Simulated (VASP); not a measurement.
# VOF3 (P-42_1m) in VASP: electric field gradients with r2SCAN

Aim: the electric field gradients of VOF3 with r2SCAN.

Program: VASP 6.6.1. These are calculated values, not measurements. Logs are shortened: lines on timing, memory, paths and dates and some standing lists are left out, and cuts for length are marked.

## 1. The cell of the first run

The structure is tetragonal, space group P-42_1m (No. 113). Conventional cell: a = 8.079 Å, b = 8.079 Å, c = 3.907 Å, α = 90.00°, β = 90.00°, γ = 90.00°. Within 2.1 Å of V (site symmetry m) lie 1 O at 1.60 Å and 4 F at 1.73 to 1.97 Å. Within 2.1 Å of O (site symmetry m) lie 1 V at 1.60 Å. F (site symmetry m) has 2 V at 1.97 Å and 3 F at 2.31 to 2.62 Å and 4 O at 2.67 to 2.73 Å within 2.8 Å. Within 2.3 Å of F (site symmetry 1) lie 1 V at 1.73 Å.

## 2. Electric field gradients, r2SCAN

The input, POSCAR:

```
VOF3
1.0
    8.0787352800      0.0000000000      0.0000000000
    0.0000000000      8.0787352800      0.0000000000
    0.0000000000      0.0000000000      3.9066295600
V O F
4 4 12
Direct
    0.8629670500      0.6370329500      0.1692024100
    0.3629670500      0.8629670500      0.8307975900
    0.6370329500      0.1370329500      0.8307975900
    0.1370329500      0.3629670500      0.1692024100
    0.8717536500      0.6282463500      0.7600432500
    0.3717536500      0.8717536500      0.2399567500
    0.6282463500      0.1282463500      0.2399567500
    0.1282463500      0.3717536500      0.7600432500
    0.1012295200      0.6012295200      0.2491905700
    0.6546886200      0.6114116400      0.2523860000
    0.3885883600      0.6546886200      0.7476140000
    0.8885883600      0.8453113800      0.2523860000
    0.1546886200      0.8885883600      0.7476140000
    0.6012295200      0.8987704800      0.7508094300
    0.3987704800      0.1012295200      0.7508094300
    0.8453113800      0.1114116400      0.7476140000
    0.1114116400      0.1546886200      0.2523860000
    0.6114116400      0.3453113800      0.7476140000
    0.3453113800      0.3885883600      0.2523860000
    0.8987704800      0.3987704800      0.2491905700
```

The input, INCAR.step1:

```
SYSTEM = VOF3
PREC     = Accurate       ! precision mode
ENCUT    = 520            ! plane-wave cutoff, eV
ISMEAR   = -1             ! smearing method
SIGMA    = 0.02           ! smearing width, eV
LREAL    = Auto         
LASPH    = .True.         ! aspherical terms in the spheres
NELM     = 100            ! most SCF steps
NBANDS   = 96             ! bands
GGA      = PE             ! functional
ALGO     = Normal         ! electronic algorithm
EDIFF    = 1E-4           ! SCF threshold, eV
LWAVE    = .True.         ! write WAVECAR
LCHARG   = .False.        ! write CHGCAR
```

The input, INCAR.step2:

```
SYSTEM = VOF3
PREC     = Accurate       ! precision mode
ENCUT    = 520            ! plane-wave cutoff, eV
EDIFF    = 1E-8           ! SCF threshold, eV
ISMEAR   = -1             ! smearing method
SIGMA    = 0.02           ! smearing width, eV
LREAL    = Auto         
LASPH    = .True.         ! aspherical terms in the spheres
NELM     = 100            ! most SCF steps
ALGO     = Normal         ! electronic algorithm
ISIF     = 2              ! what is computed and relaxed
LWAVE    = .False.        ! write WAVECAR
LCHARG   = .False.        ! write CHGCAR
METAGGA  = R2SCAN         ! meta-GGA
LMIXTAU  = .True.       
LEFG     = .True.       
NBANDS   = 96             ! bands
ISTART   = 1
```

The input, KPOINTS:

```
regular mesh
0
Gamma
  3 3 5
  0 0 0
```

Potentials or basis: VASP PAW PBE potentials, release 64 (V_sv, O, F).

Run with:

```
cat potpaw_PBE.64/V_sv/POTCAR potpaw_PBE.64/O/POTCAR potpaw_PBE.64/F/POTCAR > POTCAR
cp INCAR.step1 INCAR
mpirun -np 1 vasp_std > vasp.out
cp INCAR.step2 INCAR
mpirun -np 1 vasp_std > vasp.out
```

OUTCAR:

```text
SYSTEM = VOF3
   PREC = Accurate
   ENCUT = 520
   EDIFF = 1E-8
   ISMEAR = -1
   LREAL = Auto
   LASPH = .True.
   NELM = 100
   ISIF = 2
   METAGGA = R2SCAN
   ISTART = 1

 ion  position               nearest neighbor table
   1  0.863  0.637  0.169-   5 1.60  10 1.73  12 1.73   9 1.97  20 1.97   5 2.31
   2  0.363  0.863  0.831-   6 1.60  11 1.73  13 1.73  14 1.97  15 1.97   6 2.31
   3  0.637  0.137  0.831-   7 1.60  16 1.73  18 1.73  14 1.97  15 1.97   7 2.31
   4  0.137  0.363  0.169-   8 1.60  17 1.73  19 1.73   9 1.97  20 1.97   8 2.31
   5  0.872  0.628  0.760-   1 1.60   1 2.31
   6  0.372  0.872  0.240-   2 1.60   2 2.31
   7  0.628  0.128  0.240-   3 1.60   3 2.31
   8  0.128  0.372  0.760-   4 1.60   4 2.31
   9  0.101  0.601  0.249-   1 1.97   4 1.97
  10  0.655  0.611  0.252-   1 1.73
  11  0.389  0.655  0.748-   2 1.73
  12  0.889  0.845  0.252-   1 1.73
  13  0.155  0.889  0.748-   2 1.73
  14  0.601  0.899  0.751-   2 1.97   3 1.97
  15  0.399  0.101  0.751-   2 1.97   3 1.97
  16  0.845  0.111  0.748-   3 1.73
  17  0.111  0.155  0.252-   4 1.73
  18  0.611  0.345  0.748-   3 1.73
  19  0.345  0.389  0.252-   4 1.73
  20  0.899  0.399  0.249-   1 1.97   4 1.97

  LATTYP: Found a simple tetragonal cell.
 ALAT       =     8.0787352800
 C/A-ratio  =     0.4835694480

  Lattice vectors:

 A1 = (   8.0787352800,   0.0000000000,   0.0000000000)
 A2 = (   0.0000000000,   8.0787352800,   0.0000000000)
 A3 = (   0.0000000000,   0.0000000000,   3.9066295600)

Analysis of symmetry for initial positions (statically):
=====================================================================
 Subroutine PRICEL returns:
 Original cell was already a primitive cell.

 Routine SETGRP: Setting up the symmetry group for a
 simple tetragonal supercell.

 Subroutine GETGRP returns: Found  8 space group operations
 (whereof  4 operations were pure point group operations)
 out of a pool of 16 trial point group operations.

The static configuration has the point symmetry S_4 .
 The point group associated with its full space group is D_2d.

Analysis of symmetry for dynamics (positions and initial velocities):
=====================================================================
 Subroutine PRICEL returns:
 Original cell was already a primitive cell.

 Routine SETGRP: Setting up the symmetry group for a
 simple tetragonal supercell.

 Subroutine GETGRP returns: Found  8 space group operations
 (whereof  4 operations were pure point group operations)
 out of a pool of 16 trial point group operations.

The dynamic configuration has the point symmetry S_4 .
 The point group associated with its full space group is D_2d.

 Subroutine INISYM returns: Found  8 space group operations
 (whereof  4 operations are pure point group operations),
 and found     1 'primitive' translations

----------------------------------------------------------------------------------------

                                     Primitive cell

  volume of cell :     254.9699

  direct lattice vectors                    reciprocal lattice vectors
     8.078735280  0.000000000  0.000000000     0.123781751  0.000000000  0.000000000
     0.000000000  8.078735280  0.000000000     0.000000000  0.123781751  0.000000000
     0.000000000  0.000000000  3.906629560     0.000000000  0.000000000  0.255975128

  length of vectors
     8.078735280  8.078735280  3.906629560     0.123781751  0.123781751  0.255975128

  position of ions in fractional coordinates (direct lattice)
     0.862967050  0.637032950  0.169202410
     0.362967050  0.862967050  0.830797590
     0.637032950  0.137032950  0.830797590
     0.137032950  0.362967050  0.169202410
     0.871753650  0.628246350  0.760043250
     0.371753650  0.871753650  0.239956750
[... 12 lines left out ...]
     0.345311380  0.388588360  0.252386000
     0.898770480  0.398770480  0.249190570

  ion indices of the primitive-cell ions
   primitive index   ion index
[... 79 lines left out ...]
   NSW    =      0    number of steps for IOM
   IBRION =     -1    ionic relax: 0-MD 1-quasi-New 2-CG
   NFREE  =      0    steps in history (QN), initial steepest desc. (CG)
   ISIF   =      2    stress and relaxation
   ISYM   =      2    0-nonsym 1-usesym 2-fastsym
   POTIM  = 0.5000    time-step for ionic-motion
   TEBEG  =    0.0;   TEEND  =   0.0 temperature during run
   PSTRESS=    0.0 pullay stress
   NELECT =     160.0000    total number of electrons
   NUPDOWN=      -1.0000    fix difference up-down
   EMIN   =  10.00;   EMAX   =-10.00  energy-range for DOS
   EFERMI =   0.00;   METHOD = LEGACY
   ISMEAR =    -1;   SIGMA  =   0.02  broadening in eV -4-tet -1-fermi 0-gaus
   EFERMI_NEDOS =   21; number of points for ismear=-14 and -15
   IALGO  =     38    algorithm
   IMIX   =      4    mixing-type and parameters
     AMIX     =   0.40;   BMIX     =  1.00
     AMIX_MAG =   1.60;   BMIX_MAG =  1.00
  volume/ion in A,a.u.               =      12.75        86.03
  Fermi-wavevector in a.u.,A,eV,Ry     =   1.401582  2.648606 26.727719  1.964432
  Thomas-Fermi vector in A             =   2.524429
   LORBIT       =      0    0 simple, 1 ext, 2 COOP (PROOUT), +10 PAW based schemes
   METAGGA = R2SCAN    functional components
   LHFCALC =     F    Hartree Fock is set to
   AEXX    =    0.0000 exact exchange contribution
   IVDW    =     0    specifies the selected vdW correction
   LEPSILON=     F    determine dielectric tensor
   LRPA    =     F    only Hartree local field effects (RPA)
 non-spin polarized calculation
  energy-cutoff  :      520.00
  volume of cell :      254.97
 maximum number of plane-waves:      6899
   NGX = 31   NGY = 31   NGZ = 15

 number of electron     160.0000104 magnetization

 Free energy of the ion-electron system (eV)
  ---------------------------------------------------
  ext. energy  EPLUGINS =         0.00000000
  ---------------------------------------------------
  free energy    TOTEN  =      -173.99514277 eV

  energy without entropy =     -173.99514277  energy(sigma->0) =     -173.99514277

 E-fermi :  -1.5761     XC(G=0):  -9.9733

 val. band max:       -2.1376109006   @ k =   0.0000   0.0000   0.4000
 cond. band min:       1.4243926664   @ k =   0.3333   0.0000   0.4000
 fundamental gap:      3.5620035669
 Fermi energy:        -1.5761299616

 k-point     1 :       0.0000    0.0000    0.0000
  band No.  band energies     occupation
      1     -68.4924      2.00000
      2     -68.4923      2.00000
      3     -68.4871      2.00000
      4     -68.4871      2.00000
      5     -41.3277      2.00000
      6     -41.3272      2.00000
[... 844 lines left out ...]
     91       2.5875      0.00000
     92       2.5936      0.00000
 [bands above 92 left out]

------------------------ aborting loop because EDIFF is reached ----------------------------------------

  FORCE on cell =-STRESS in cart. coord.  units (eV):
  Direction    XX          YY          ZZ          XY          YZ          ZX
  --------------------------------------------------------------------------------------
  -------------------------------------------------------------------------------------
  Total       -0.8895543     -0.8895543     -2.1920216      0.0000000      0.0000000      0.0000000
  in kB       -5.5897713     -5.5897713    -13.7742011      0.0000000      0.0000000      0.0000000
  external PRESSURE =      -8.3179146 kB  Pullay stress =       0.0000000 kB

 VOLUME and BASIS-vectors are now :
 -----------------------------------------------------------------------------
  energy-cutoff  :      520.00
  volume of cell :      254.97
      direct lattice vectors                 reciprocal lattice vectors
     8.078735280  0.000000000  0.000000000     0.123781751  0.000000000  0.000000000
     0.000000000  8.078735280  0.000000000     0.000000000  0.123781751  0.000000000
     0.000000000  0.000000000  3.906629560     0.000000000  0.000000000  0.255975128

 POSITION                                       TOTAL-FORCE (eV/Angst)
 -----------------------------------------------------------------------------------
      6.97168      5.14642      0.66101        -0.031996      0.031996     -0.222791
      2.93231      6.97168      3.24562        -0.031996     -0.031996      0.222791
      5.14642      1.10705      3.24562         0.031996      0.031996      0.222791
      1.10705      2.93231      0.66101         0.031996     -0.031996     -0.222791
      7.04267      5.07544      2.96921        -0.012372      0.012372      0.305113
      3.00330      7.04267      0.93742        -0.012372     -0.012372     -0.305113
[... 12 lines left out ...]
      2.78968      3.13930      0.98598        -0.096844     -0.004979     -0.021907
      7.26093      3.22156      0.97350         0.021112      0.021112     -0.026686
 -----------------------------------------------------------------------------------
    total drift:                                0.000000      0.000000     -0.000000

  FREE ENERGIE OF THE ION-ELECTRON SYSTEM (eV)
  ---------------------------------------------------
  free  energy   TOTEN  =      -173.9951427655 eV

  energy  without entropy=     -173.9951427655  energy(sigma->0) =     -173.99514277

 Electric field gradients (V/A^2)
---------------------------------------------------------------------
 ion       V_xx      V_yy      V_zz      V_xy      V_xz      V_yz
---------------------------------------------------------------------
   1      10.574    10.574   -21.147   -14.057    19.495   -19.495
   2      10.574    10.574   -21.147    14.057   -19.495   -19.495
   3      10.574    10.574   -21.147    14.057    19.495    19.495
   4      10.574    10.574   -21.147   -14.057   -19.495    19.495
   5       1.000     1.000    -2.000   -10.668     1.960    -1.960
   6       1.000     1.000    -2.000    10.668    -1.960    -1.960
[... 12 lines left out ...]
  19      72.343    -8.690   -63.654    -3.465    27.649     5.715
  20      40.022    40.022   -80.043   -35.510   -16.098   -16.098
---------------------------------------------------------------------

 Electric field gradients after diagonalization (V/A^2)
 (convention: |V_zz| > |V_xx| > |V_yy|)
----------------------------------------------------------------------
 ion       V_xx      V_yy      V_zz     asymmetry (V_yy - V_xx)/ V_zz
----------------------------------------------------------------------
   1     -34.092    -3.484    37.576       0.815
   2     -34.092    -3.484    37.576       0.815
   3     -34.092    -3.484    37.576       0.815
   4     -34.092    -3.484    37.576       0.815
   5      -9.668    -2.541    12.208       0.584
   6      -9.668    -2.541    12.208       0.584
[... 12 lines left out ...]
  19     -69.706    -8.106    77.811       0.792
  20      75.532    10.252   -85.783       0.761
----------------------------------------------------------------------

           NMR quadrupolar parameters

 Cq : quadrupolar parameter    Cq=e*Q*V_zz/h
 eta: asymmetry parameters     (V_yy - V_xx)/ V_zz
 Q  : nuclear electric quadrupole moment in mb (millibarn)
----------------------------------------------------------------------
 ion       Cq(MHz)       eta       Q (mb)
----------------------------------------------------------------------
   1       0.091       0.815       1.000
   2       0.091       0.815       1.000
   3       0.091       0.815       1.000
   4       0.091       0.815       1.000
   5       0.030       0.584       1.000
   6       0.030       0.584       1.000
[... 12 lines left out ...]
  19       0.188       0.792       1.000
  20      -0.207       0.761       1.000
----------------------------------------------------------------------
```

It took 15 min on 1 thread of Intel Xeon Platinum 8259CL at 2.50GHz (Skylake/Cascade Lake), shared host; peak memory 0.43 GiB.

What came out:

| Property | Result |
| --- | --- |
| Free energy | -173.9951 eV |
| Pressure | -0.8 GPa |
| Largest force | 0.306 eV/Å |
| Band gap on the k mesh | 3.56 eV (least direct gap 3.57 eV) |
| Largest electric field gradient by atom | V +37.6; O +12.2; F -85.8, +77.8 (each value once) V/Å² |

Forces on the atoms (eV/Å):
```
V   -0.032  0.032 -0.223
V   -0.032 -0.032  0.223
V    0.032  0.032  0.223
V    0.032 -0.032 -0.223
O   -0.012  0.012  0.305
O   -0.012 -0.012 -0.305
O    0.012  0.012 -0.305
O    0.012 -0.012  0.305
F   -0.021 -0.021 -0.027
F    0.097  0.005 -0.022
F   -0.005  0.097  0.022
F   -0.005 -0.097 -0.022
F    0.097 -0.005  0.022
F   -0.021  0.021  0.027
F    0.021 -0.021  0.027
F   -0.097  0.005  0.022
F    0.005  0.097 -0.022
F    0.005 -0.097  0.022
F   -0.097 -0.005 -0.022
F    0.021  0.021 -0.027
```

Stress tensor (GPa, compression positive):
```
-0.56  0.00  0.00
 0.00 -0.56  0.00
 0.00  0.00 -1.38
```

Electric field gradients, principal values (V/Å²):
```
atom   least   middle  greatest (by size)
 1 V  -3.484  -34.092              37.576
 2 V  -3.484  -34.092              37.576
 3 V  -3.484  -34.092              37.576
 4 V  -3.484  -34.092              37.576
 5 O  -2.541   -9.668              12.208
 6 O  -2.541   -9.668              12.208
 7 O  -2.541   -9.668              12.208
 8 O  -2.541   -9.668              12.208
 9 F  10.252   75.532             -85.783
10 F  -8.106  -69.706              77.811
11 F  -8.106  -69.706              77.811
12 F  -8.106  -69.706              77.811
13 F  -8.106  -69.706              77.811
14 F  10.252   75.532             -85.783
15 F  10.252   75.532             -85.783
16 F  -8.106  -69.706              77.811
17 F  -8.106  -69.706              77.811
18 F  -8.106  -69.706              77.811
19 F  -8.106  -69.706              77.811
20 F  10.252   75.532             -85.783
```

Caveat: without QUAD_EFG the Cq values of the log hold for a quadrupole moment of 1 mb, not for the nuclei; the PAW data sets were made with another functional, which shifts forces and pressure a little. A k mesh can miss the band edges.
